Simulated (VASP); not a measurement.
# LaAl2BRu2 (P4/mmm) in VASP: a series of runs, part 2 of 2

VASP 6.6.1.

### Step 4. Single point, PBEsol

This run uses another cell than the first one, of 15.89 Å³/atom.

Input file INCAR:

```
SYSTEM = LaAl2BRu2
PREC     = Accurate       ! precision mode
ENCUT    = 520            ! plane-wave cutoff, eV
EDIFF    = 1E-6           ! SCF threshold, eV
ISMEAR   = 1              ! smearing method
SIGMA    = 0.05           ! smearing width, eV
LREAL    = .FALSE.        ! projectors in reciprocal space
LASPH    = .TRUE.         ! aspherical terms in the spheres
NELM     = 100            ! most SCF steps
ALGO     = Normal         ! electronic algorithm
ISIF     = 2              ! what is computed and relaxed
LWAVE    = .FALSE.        ! write WAVECAR
LCHARG   = .FALSE.        ! write CHGCAR
GGA      = PS             ! functional
NBANDS   = 33             ! bands
```

Input file KPOINTS:

```
regular mesh
0
G
  6 6 4
  0 0 0
```

Input file POSCAR:

```
LaAl2BRu2
1.0
    4.1391218040      0.0000000000      0.0000000000
    0.0000000000      4.1391218040      0.0000000000
    0.0000000000      0.0000000000      5.5653272221
La Al B Ru
1 2 1 2
Direct
    0.0000000000      0.0000000000      0.5000000000
    0.5000000000      0.5000000000      0.2537000000
    0.5000000000      0.5000000000      0.7463000000
    0.0000000000      0.0000000000      0.0000000000
    0.0000000000      0.5000000000      0.0000000000
    0.5000000000      0.0000000000      0.0000000000
```

Potentials or basis: VASP PAW PBE potentials, release 64 (La, Al, B, Ru_pv).

Run with:

```sh
$ cat potpaw_PBE.64/La/POTCAR potpaw_PBE.64/Al/POTCAR potpaw_PBE.64/B/POTCAR potpaw_PBE.64/Ru_pv/POTCAR > POTCAR
$ mpirun -np 1 vasp_std > vasp.out
```

OUTCAR:

```text
SYSTEM = LaAl2BRu2
   PREC = Accurate
   ENCUT = 520
   EDIFF = 1E-6
   ISMEAR = 1
   LREAL = .FALSE.
   LASPH = .TRUE.
   NELM = 100
   ISIF = 2
   GGA = PS

 ion  position               nearest neighbor table
   1  0.000  0.000  0.500-   4 2.78   4 2.78   2 3.23   3 3.23   2 3.23   3 3.23   2 3.23   3 3.23
                             2 3.23   3 3.23   5 3.47   5 3.47   5 3.47   6 3.47   6 3.47   6 3.47
   2  0.500  0.500  0.254-   5 2.51   6 2.51   6 2.51   5 2.51   3 2.74   3 2.82   1 3.23   1 3.23
                             1 3.23   1 3.23
   3  0.500  0.500  0.746-   5 2.51   6 2.51   6 2.51   5 2.51   2 2.74   2 2.82   1 3.23   1 3.23
                             1 3.23   1 3.23
   4  0.000  0.000  0.000-   5 2.07   6 2.07   5 2.07   6 2.07   1 2.78   1 2.78
   5  0.000  0.500  0.000-   4 2.07   4 2.07   2 2.51   3 2.51   2 2.51   3 2.51   6 2.93   6 2.93
                             6 2.93   6 2.93   1 3.47   1 3.47   1 3.47   1 3.47
   6  0.500  0.000  0.000-   4 2.07   4 2.07   2 2.51   2 2.51   3 2.51   3 2.51   5 2.93   5 2.93
                             5 2.93   5 2.93   1 3.47   1 3.47   1 3.47   1 3.47

  LATTYP: Found a simple tetragonal cell.
 ALAT       =     4.1391218040
 C/A-ratio  =     1.3445671535

  Lattice vectors:

 A1 = (   4.1391218040,   0.0000000000,   0.0000000000)
 A2 = (   0.0000000000,   4.1391218040,   0.0000000000)
 A3 = (   0.0000000000,   0.0000000000,   5.5653272221)

Analysis of symmetry for initial positions (statically):
=====================================================================
 Subroutine PRICEL returns:
 Original cell was already a primitive cell.

 Routine SETGRP: Setting up the symmetry group for a
 simple tetragonal supercell.

 Subroutine GETGRP returns: Found 16 space group operations
 (whereof 16 operations were pure point group operations)
 out of a pool of 16 trial point group operations.

The static configuration has the point symmetry D_4h.

Analysis of symmetry for dynamics (positions and initial velocities):
=====================================================================
[... 142 lines left out ...]
   LORBIT       =      0    0 simple, 1 ext, 2 COOP (PROOUT), +10 PAW based schemes
   GGA     = PS    functional components
   LHFCALC =     F    Hartree Fock is set to
   AEXX    =    0.0000 exact exchange contribution
   IVDW    =     0    specifies the selected vdW correction
   LEPSILON=     F    determine dielectric tensor
   LRPA    =     F    only Hartree local field effects (RPA)
 non-spin polarized calculation
 Methfessel and Paxton  Order N= 1 SIGMA  =   0.05
  energy-cutoff  :      520.00
  volume of cell :       95.35
 maximum number of plane-waves:      2592
 NGX is ok and might be reduce to    32
   NGX = 15   NGY = 15   NGZ = 21

 number of electron      47.9999998 magnetization

 Free energy of the ion-electron system (eV)
  ---------------------------------------------------
  ext. energy  EPLUGINS =         0.00000000
  ---------------------------------------------------
  free energy    TOTEN  =       -44.52474346 eV

  energy without entropy =      -44.52540260  energy(sigma->0) =      -44.52496318

 E-fermi :   9.5004     XC(G=0): -11.6610

 val. band max:        9.4952958389   @ k =   0.5000   0.1667   0.0000
 cond. band min:       9.5073830818   @ k =   0.5000   0.5000   0.5000
 fundamental gap:      0.0120872429
 Fermi energy:         9.5004190003

 k-point     1 :       0.0000    0.0000    0.0000
  band No.  band energies     occupation
      1     -33.0711      2.00000
      2     -33.0711      2.00000
      3     -32.7776      2.00000
      4     -32.7776      2.00000
      5     -32.6221      2.00000
      6     -32.5677      2.00000
[... 853 lines left out ...]
     32      12.4492      0.00000
     33      12.4947      0.00000

 [... further k-points ...]

------------------------ aborting loop because EDIFF is reached ----------------------------------------

  FORCE on cell =-STRESS in cart. coord.  units (eV):
  Direction    XX          YY          ZZ          XY          YZ          ZX
  --------------------------------------------------------------------------------------
  -------------------------------------------------------------------------------------
  Total        3.6938911      3.6938911      2.4731747      0.0000000      0.0000000      0.0000000
  in kB       62.0708294     62.0708294     41.5583466      0.0000000      0.0000000      0.0000000
  external PRESSURE =      55.2333352 kB  Pullay stress =       0.0000000 kB

 VOLUME and BASIS-vectors are now :
 -----------------------------------------------------------------------------
  energy-cutoff  :      520.00
  volume of cell :       95.35
      direct lattice vectors                 reciprocal lattice vectors
     4.139121804  0.000000000  0.000000000     0.241597142  0.000000000  0.000000000
     0.000000000  4.139121804  0.000000000     0.000000000  0.241597142  0.000000000
     0.000000000  0.000000000  5.565327222     0.000000000  0.000000000  0.179683954

 POSITION                                       TOTAL-FORCE (eV/Angst)
 -----------------------------------------------------------------------------------
      0.00000      0.00000      2.78266         0.000000      0.000000      0.000000
      2.06956      2.06956      1.41192         0.000000      0.000000      0.250901
      2.06956      2.06956      4.15340        -0.000000     -0.000000     -0.250901
      0.00000      0.00000      0.00000         0.000000      0.000000      0.000000
      0.00000      2.06956      0.00000         0.000000      0.000000      0.000000
      2.06956      0.00000      0.00000         0.000000      0.000000      0.000000
 -----------------------------------------------------------------------------------
    total drift:                                0.000000      0.000000     -0.000000

  FREE ENERGIE OF THE ION-ELECTRON SYSTEM (eV)
  ---------------------------------------------------
  free  energy   TOTEN  =       -44.5247434645 eV

  energy  without entropy=      -44.5254026031  energy(sigma->0) =      -44.52496318
```

OSZICAR:

```text
N       E                     dE             d eps       ncg     rms          rms(c)
DAV:   1     0.445229549775E+03    0.44523E+03   -0.23581E+04  2436   0.198E+03
DAV:   2     0.121257804247E+02   -0.43310E+03   -0.39607E+03  2182   0.408E+02
DAV:   3    -0.435797192136E+02   -0.55705E+02   -0.51049E+02  2910   0.131E+02
DAV:   4    -0.474285362841E+02   -0.38488E+01   -0.36253E+01  3501   0.338E+01
DAV:   5    -0.476033124897E+02   -0.17478E+00   -0.17378E+00  3029   0.589E+00    0.264E+01
DAV:   6    -0.460774831399E+02    0.15258E+01   -0.30717E+01  2710   0.316E+01    0.786E+00
DAV:   7    -0.446039241753E+02    0.14736E+01   -0.97911E+00  2887   0.209E+01    0.582E+00
DAV:   8    -0.445546575332E+02    0.49267E-01   -0.10173E+00  3227   0.614E+00    0.219E+00
DAV:   9    -0.445284680481E+02    0.26189E-01   -0.19852E-01  2854   0.271E+00    0.715E-01
DAV:  10    -0.445246830383E+02    0.37850E-02   -0.27891E-02  3208   0.112E+00    0.172E-01
DAV:  11    -0.445246033771E+02    0.79661E-04   -0.21308E-03  3143   0.297E-01    0.722E-02
DAV:  12    -0.445246777443E+02   -0.74367E-04   -0.33531E-04  3248   0.909E-02    0.497E-02
DAV:  13    -0.445247366770E+02   -0.58933E-04   -0.37930E-04  3032   0.898E-02    0.195E-02
DAV:  14    -0.445247333188E+02    0.33581E-05   -0.41456E-05  3456   0.419E-02    0.138E-02
DAV:  15    -0.445247411574E+02   -0.78385E-05   -0.35318E-05  2624   0.224E-02    0.944E-03
DAV:  16    -0.445247428248E+02   -0.16674E-05   -0.12181E-05  3360   0.135E-02    0.401E-03
DAV:  17    -0.445247432383E+02   -0.41347E-06   -0.11503E-05  2688   0.129E-02    0.180E-03
DAV:  18    -0.445247434645E+02   -0.22622E-06   -0.14453E-06  2104   0.668E-03
   1 F= -.44524743E+02 E0= -.44524963E+02  d E =0.659139E-03
```

stdout:

```text
POSCAR found type information on POSCAR LaAlB Ru
 POSCAR found :  4 types and       6 ions
 scaLAPACK will be used
 -----------------------------------------------------------------------------
|                                                                             |
|                                                                             |
|     You enforced a specific xc type in the INCAR file but a different       |
|     I HOPE YOU KNOW WHAT YOU ARE DOING!                                     |
|                                                                             |
 -----------------------------------------------------------------------------

 LDA part: xc-table for (Slater+PW92), standard interpolation
 POSCAR, INCAR and KPOINTS ok, starting setup
 FFT: planning ... GRIDC
 FFT: planning ... GRID_SOFT
 FFT: planning ... GRID
 WAVECAR not read
 entering main loop
```

Run time: 99 s. Hardware: 1 thread of Intel Xeon Platinum 8259CL at 2.50GHz (Skylake/Cascade Lake), shared host; peak memory 0.27 GiB.

What came out:

```yaml
Free_energy: -44.5247 eV
Pressure: 5.5 GPa
Largest_force: 0.251 eV/Å
Band_gap_on_the_k_mesh: zero (bands 24 and 25 overlap by 0.44 eV)
```

Forces on the atoms (eV/Å):
```
La   0.000  0.000  0.000
Al   0.000  0.000  0.251
Al   0.000  0.000 -0.251
B    0.000  0.000  0.000
Ru   0.000  0.000  0.000
Ru   0.000  0.000  0.000
```

Stress tensor (GPa, compression positive):
```
6.21 0.00 0.00
0.00 6.21 0.00
0.00 0.00 4.16
```

Caveat: the cell stands under pressure; the PAW data sets were made with another functional, which shifts forces and pressure a little; spin-orbit coupling is left out, which moves the levels of the heavy elements.

### Step 5. The runs side by side

| cell | gap on the mesh (eV) | pressure (GPa) | largest force (eV/Å) |
| --- | --- | --- | --- |
| a = 4.065, b = 4.065, c = 5.466 Å, 6 atoms | none | 16.3 | 0.64 |
| a = 4.102, b = 4.102, c = 5.516 Å, 6 atoms | none | 10.5 | 0.43 |
| a = 4.139, b = 4.139, c = 5.565 Å, 6 atoms | none | 5.5 | 0.25 |

Alike in all rows: task single point; level PBEsol; potentials or basis VASP PAW PBE potentials, release 64 (La, Al, B, Ru_pv); no spin polarisation; k mesh 6 × 6 × 4; cutoff (eV) 520; smearing methfessel-paxton 0.05 eV.

Caveats: the cell stands under pressure; the PAW data sets were made with another functional, which shifts forces and pressure a little; spin-orbit coupling is left out, which moves the levels of the heavy elements.

Absolute energies hang on the potentials; compare differences alone.
